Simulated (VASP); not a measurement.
## Shielding tensors and field gradients of AlHO2 (delta-AlOOH)

What are the shielding tensors of AlHO2 (delta-AlOOH)? The cell has space group Pmn2_1. The start is a cell from a database of measured crystal structures.

Calculated with VASP 6.6.1; LDA; plane waves and PAW (Al, O, H), in the first sound run; inputs show where later runs differ.

## (1) The starting structure

The structure is orthorhombic, space group Pmn2_1 (No. 31). Conventional cell: a = 2.832 Å, b = 4.224 Å, c = 4.712 Å, α = 90.00°, β = 90.00°, γ = 90.00°. Al has 6 O at 1.86 to 2.03 Å nearest. O has 1 H at 1.05 Å and 3 Al at 1.96 to 2.03 Å nearest. Nearest to O lie 1 H at 1.50 Å and 3 Al at 1.86 to 1.88 Å. H has 1 O at 1.05 Å nearest. Farther neighbours and most contacts between anions are not listed.

## (2) Ground state

The next steps need an insulator, so the gap is checked first.

Input file INCAR:

```
SYSTEM = AlHO2
PREC = Accurate
ENCUT = 520
EDIFF = 1E-07
NELM = 100
ISMEAR = 0
SIGMA = 0.01
LREAL = .FALSE.
ALGO = Normal
GGA = CA
NBANDS = 24
LORBIT = 11
LWAVE = .FALSE.
LCHARG = .FALSE.
KPAR = 4
```

Input file POSCAR:

```
AlHO2
1.0
    2.8320300000      0.0000000000      0.0000000000
    0.0000000000      4.2241700000      0.0000000000
    0.0000000000      0.0000000000      4.7124700000
Al O H
2 4 2
Direct
    0.5000000000      0.2749000000      0.5000000000
    0.0000000000      0.7251000000      0.0000000000
    0.5000000000      0.9992000000      0.8530000000
    0.0000000000      0.0008000000      0.3530000000
    0.5000000000      0.4987000000      0.1560000000
    0.0000000000      0.5013000000      0.6560000000
    0.5000000000      0.1998000000      0.9834000000
    0.0000000000      0.8002000000      0.4834000000
```

Input file KPOINTS:

```
Automatic mesh
0
Gamma
7 5 4
0 0 0
```

The projector-augmented-wave data sets are Al, O and H (PBE family, release 64).

Run with:

```bash
$ mpirun -np 4 vasp_std
```

The program printed:

```text
[banner, memory and clock lines left out]
running    4 mpi-ranks, on    1 nodes
 distrk:  each k-point on    1 cores,    4 groups
 distr:  one band on    1 cores,    1 groups

 POSCAR found type information on POSCAR AlO H
 POSCAR found :  3 types and       8 ions
|                                                                             |
|               ----> ADVICE to this user running VASP <----                  |
|                                                                             |
|     You enforced a specific xc type in the INCAR file but a different       |
|     [... a line on the potential file left out ...]
|     I HOPE YOU KNOW WHAT YOU ARE DOING!                                     |
|                                                                             |

 LDA part: xc-table for (Slater(with rela. corr.)+CA(PZ))
 , standard interpolation
 POSCAR, INCAR and KPOINTS ok, starting setup
 FFT: planning ... GRIDC
 FFT: planning ... GRID_SOFT
 FFT: planning ... GRID
 WAVECAR not read
 entering main loop
       N       E                     dE             d eps       ncg     rms          rms(c)
DAV:   1     0.130810444887E+03    0.13081E+03   -0.17074E+04  1728   0.127E+03
DAV:   2    -0.547903638615E+02   -0.18560E+03   -0.17941E+03  2240   0.273E+02
DAV:   3    -0.621174371175E+02   -0.73271E+01   -0.73067E+01  2296   0.550E+01
DAV:   4    -0.621668983530E+02   -0.49461E-01   -0.49457E-01  1904   0.526E+00
DAV:   5    -0.621674357018E+02   -0.53735E-03   -0.53732E-03  2296   0.545E-01    0.130E+01
DAV:   6    -0.575299553788E+02    0.46375E+01   -0.14539E+01  2192   0.253E+01    0.432E+00
DAV:   7    -0.574892972542E+02    0.40658E-01   -0.76439E-01  2008   0.495E+00    0.261E+00
DAV:   8    -0.574407436158E+02    0.48554E-01   -0.95453E-02  2224   0.253E+00    0.543E-01
DAV:   9    -0.574348386685E+02    0.59049E-02   -0.17127E-02  2224   0.108E+00    0.175E-01
DAV:  10    -0.574351140991E+02   -0.27543E-03   -0.21396E-03  1960   0.317E-01    0.124E-01
DAV:  11    -0.574350635313E+02    0.50568E-04   -0.43020E-04  2208   0.181E-01    0.265E-02
DAV:  12    -0.574350592120E+02    0.43193E-05   -0.40349E-05  2296   0.678E-02    0.803E-03
DAV:  13    -0.574350594763E+02   -0.26433E-06   -0.10708E-05  2024   0.226E-02    0.364E-03
DAV:  14    -0.574350592834E+02    0.19295E-06   -0.85977E-07  2176   0.912E-03    0.904E-04
DAV:  15    -0.574350592923E+02   -0.89383E-08   -0.17312E-07  1232   0.306E-03
   1 F= -.57435059E+02 E0= -.57435059E+02  d E =-.191368E-18
```

It took 17 s on 4 MPI ranks of AMD EPYC 7R43, shared host; peak memory 0.58 GiB.

The logs omit lines about the potential files and the build; timing stands in the text.

From OUTCAR (step 2):

```text
ion  position               nearest neighbor table
   1  0.500  0.275  0.500-   6 1.86   6 1.86   5 1.88   4 1.96   4 1.96   3 2.03   2 3.34   2 3.34
                             2 3.34   2 3.34
   2  0.000  0.725  0.000-   5 1.86   5 1.86   6 1.88   3 1.96   3 1.96   4 2.03   1 3.34   1 3.34
                             1 3.34   1 3.34
   3  0.500  0.999  0.853-   7 1.05   2 1.96   2 1.96   1 2.03
   4  0.000  0.001  0.353-   8 1.05   1 1.96   1 1.96   2 2.03
   5  0.500  0.499  0.156-   2 1.86   2 1.86   1 1.88
   6  0.000  0.501  0.656-   1 1.86   1 1.86   2 1.88
   7  0.500  0.200  0.983-   3 1.05
   8  0.000  0.800  0.483-   4 1.05

  LATTYP: Found a simple orthorhombic cell.
 ALAT       =     2.8320300000
 B/A-ratio  =     1.4915696515
 C/A-ratio  =     1.6639901413

 Subroutine GETGRP returns: Found  4 space group operations
 (whereof  2 operations were pure point group operations)

The static configuration has the point symmetry C_1h.
 The point group associated with its full space group is C_2v.

 Found     36 irreducible k-points:

   k-points           NKPTS =     36   k-points in BZ     NKDIM =     36   number of bands    NBANDS=     24

   dimension x,y,z NGX =    24 NGY =   32 NGZ =   36
   dimension x,y,z NGXF=    48 NGYF=   64 NGZF=   72

   ENCUT  =  520.0 eV  38.22 Ry    6.18 a.u.   5.27  7.85  8.76*2*pi/ulx,y,z

   NELECT =      32.0000    total number of electrons

 k-points in reciprocal lattice and weights: Automatic mesh
   0.00000000  0.00000000  0.00000000       0.007
   0.14285714  0.00000000  0.00000000       0.014
   0.28571429  0.00000000  0.00000000       0.014
   0.42857143  0.00000000  0.00000000       0.014
   0.00000000  0.20000000  0.00000000       0.014
   0.14285714  0.20000000  0.00000000       0.029
   0.28571429  0.20000000  0.00000000       0.029
   0.42857143  0.20000000  0.00000000       0.029
   0.00000000  0.40000000  0.00000000       0.014
[...]
0.28571429  0.40000000  0.50000000       0.029
   0.42857143  0.40000000  0.50000000       0.029

 average (electrostatic) potential at core
       1 -72.1430       2 -72.1430       3 -68.8346       4 -68.8346       5 -67.9234
       6 -67.9234       7 -31.3306       8 -31.3306

 E-fermi :   4.8183

 k-point     1 :       0.0000    0.0000    0.0000
  band No.  band energies     occupation
    ...
     12       3.6076      2.00000
     13       3.7278      2.00000
     14       4.1846      2.00000
     15       4.5450      2.00000
     16       4.7608      2.00000
     17      10.7444      0.00000
     18      13.6980      0.00000
     19      13.8241      0.00000
     20      15.3013      0.00000
     21      16.0770      0.00000
    ...

 k-point     2 :       0.1429    0.0000    0.0000
  band No.  band energies     occupation
    ...
     12       3.0040      2.00000
     13       3.1895      2.00000
     14       3.5400      2.00000
     15       4.4516      2.00000
     16       4.6164      2.00000
     17      11.5847      0.00000
     18      14.5275      0.00000
     19      14.6924      0.00000
     20      15.8684      0.00000
     21      16.0012      0.00000
    ...

 k-point     3 :       0.2857    0.0000    0.0000
  band No.  band energies     occupation
    ...
     12       2.2562      2.00000
     13       2.3317      2.00000
     14       2.7957      2.00000
     15       4.1465      2.00000
     16       4.1611      2.00000
     17      13.2285      0.00000
     18      15.1207      0.00000
     19      16.2479      0.00000
     20      16.2808      0.00000
     21      17.1283      0.00000
    ...

  Total       -1.1543750     -1.7759408     -1.5539146      0.0000000      0.0000000      0.0000000
  in kB      -32.8072360    -50.4720831    -44.1621182      0.0000000      0.0000000      0.0000000
  external PRESSURE =     -42.4804791 kB  Pullay stress =       0.0000000 kB

  energy-cutoff  :      520.00
  volume of cell :       56.38
      direct lattice vectors                 reciprocal lattice vectors
     2.832030000  0.000000000  0.000000000     0.353103604  0.000000000  0.000000000
     0.000000000  4.224170000  0.000000000     0.000000000  0.236732897  0.000000000
     0.000000000  0.000000000  4.712470000     0.000000000  0.000000000  0.212202942

 POSITION                                       TOTAL-FORCE (eV/Angst)
 -----------------------------------------------------------------------------------
      1.41602      1.16122      2.35623         0.000000     -0.209275     -0.124032
      0.00000      3.06295      0.00000         0.000000      0.209275     -0.124032
      1.41602      4.22079      4.01974         0.000000     -0.031415     -0.035229
      0.00000      0.00338      1.66350         0.000000      0.031415     -0.035229
      1.41602      2.10659      0.73515         0.000000     -0.199967      0.001846
      0.00000      2.11758      3.09138         0.000000      0.199967      0.001846
      1.41602      0.84399      4.63424         0.000000      0.169877      0.157415
      0.00000      3.38018      2.27801         0.000000     -0.169877      0.157415
 -----------------------------------------------------------------------------------
    total drift:                                0.000000      0.000000      0.000251

  FREE ENERGIE OF THE ION-ELECTRON SYSTEM (eV)
  ---------------------------------------------------
  free  energy   TOTEN  =       -57.4350592923 eV

  energy  without entropy=      -57.4350592923  energy(sigma->0) =      -57.43505929

 total charge
# of ion       s       p       d       tot
------------------------------------------
    1        0.305   0.397   0.000   0.702
    2        0.305   0.397   0.000   0.702
    3        1.539   3.626   0.000   5.165
    4        1.539   3.626   0.000   5.165
    5        1.534   3.614   0.000   5.148
    6        1.534   3.614   0.000   5.148
    7        0.523   0.114   0.000   0.637
    8        0.523   0.114   0.000   0.637
--------------------------------------------------
tot          7.803  15.502   0.000  23.305

[... 3 further parts left out ...]
```

The gap is read on the k-mesh alone, so it is an upper bound where the band edges lie off the mesh. The PAW data sets were made with PBE, though LDA sets exist; this is a small mismatch.

A gap read on the k-mesh alone can miss the band edges.

Numbers from this step:

```yaml
free_energy_toten: -57.4351 eV
fermi_energy: 4.818 eV
pressure: -4.248 GPa
gap_on_the_k_mesh: 5.984 eV
least_direct_gap_on_the_k_mesh: 5.984 eV
```

The cell has a gap of 5.98 eV on this mesh and a pressure of -4.2 GPa, which holds the misfit of the given cell and coordinates with this functional, and any error of cutoff, mesh and data sets. Forces of up to 0.24 eV/Å remain in these settings, with PBE data sets under LDA.

(Part 1 of 3 ends here.)

[Lines on the potential files, build, host, timing and source positions are cut from VASP's logs without a mark.]

[Logs are printed without paths, hosts, clocks, repeated set-up lines and the standing remarks that a program may print on its own settings, such as how far it seeks lower states.]

[Hosts, paths, dates, database ids (printed as entryN), source tags and the programs' standing remarks are cut or masked in the printed files.]
